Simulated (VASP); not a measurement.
## NbSi2: energy above the lowest point against volume scale, fitted and tested on a withheld row

System: NbSi2, 3 Nb and 6 Si in the cell, space group P6_222. From the study “NbSi2: a set of VASP runs”.

Method: r2SCAN; plane waves and PAW (Nb_sv, Si) (VASP 6.6.1). Settings shared by all rows: PAW datasets (Nb_sv, Si), PAW release PBE 64, 5×5×3 k-mesh, ENCUT 400 eV, ISMEAR 0, SIGMA 0.05 eV. Total energies from different functionals or data sets have different zeros and can't be compared. Relaxing cell and atoms (LDA + U, through ASE): The cell shrank by 0.6 % in volume. From the first step to the last the energy fell by 0.011 eV, and the largest move was 0.014 Å (Si6 and 5 other atoms alike). Spin-orbit coupling is left out; it would split some degenerate bands. The k-sampling is coarse for a metal, so the Fermi level, moments, pressures and the shape of the cell carry errors. With an odd electron count and no spin the cell is a metal by construction. No search among competing phases was made, and a listed structure need not be the one stable at ambient conditions.

Computed values, one withheld:

```
volume scale  energy above the lowest point (meV/atom)
        0.94                                         ?
        0.96                                      6.69
        0.98                                      0.00
           1                                      0.50
        1.02                                      7.48
        1.04                                     20.28
        1.06                                     38.30
```

What energy above the lowest point should the row at volume scale = 0.94 hold? Fit a suitable law to the other rows.

**Law.** Energy against volume follows the Birch–Murnaghan form, which is a polynomial in the Eulerian strain: third order, a cubic in t = (V/1)^(−2/3) − 1. In symbols, E = c0 + c1 t + c2 t² + c3 t³, with energy above the lowest point in meV/atom.

**Fit.** Least squares on 6 rows gives c0 = 0.50324, c1 = -289.332, c2 = 18544.4 and c3 = 2650.51.

```
volume scale          t  computed     fit  computed − fit
        0.96   0.027588      6.69   6.691          -0.001
        0.98    0.01356      0.00  -0.004           0.004
           1          0      0.50   0.503          -0.003
        1.02  -0.013115      7.48   7.482          -0.002
        1.04  -0.025808     20.28  20.277           0.003
        1.06  -0.038101     38.30  38.301          -0.001
```

The slope vanishes at t = 0.007788, so the minimum lies at V = 1 × (1 + t)^(−3/2) = 0.9884.

Shape and fractional positions are held, so this modulus can lie above that of a cell free to relax.

**Prediction.** At volume scale = 0.94, t = 0.042113, so the law predicts 21.405 meV/atom. The computed value is 21.42 meV/atom, 0.015 above the prediction. The row lies beyond the fitted rows, so this is an extrapolation. The miss is 5.7 times the rms residual of the fit, 0.003.

Measured cost of this study's runs, whether or not they are used above (VASP, SCF, r2SCAN, NbSi2, 9 atoms, k-mesh 5×5×3, cutoff 400 eV): 7 runs, 89 s to 1.7 min each, on 4 MPI ranks of AMD EPYC 7R43 (Zen 3), shared host.

[Lines on the potential files, build, host, timing and source positions are cut from VASP's logs without a mark.]

[Logs are printed without paths, hosts, clocks, repeated set-up lines and the standing remarks that a program may print on its own settings, such as how far it seeks lower states.]

[Hosts, paths, dates, database ids (printed as entryN), source tags and the programs' standing remarks are cut or masked in the printed files.]

[A measured line is paired with the nearest computed mode of its activity, which favours agreement.]

[In band tables of VASP the shares of atoms and orbitals are scaled to a sum of 1 inside the atoms' spheres.]
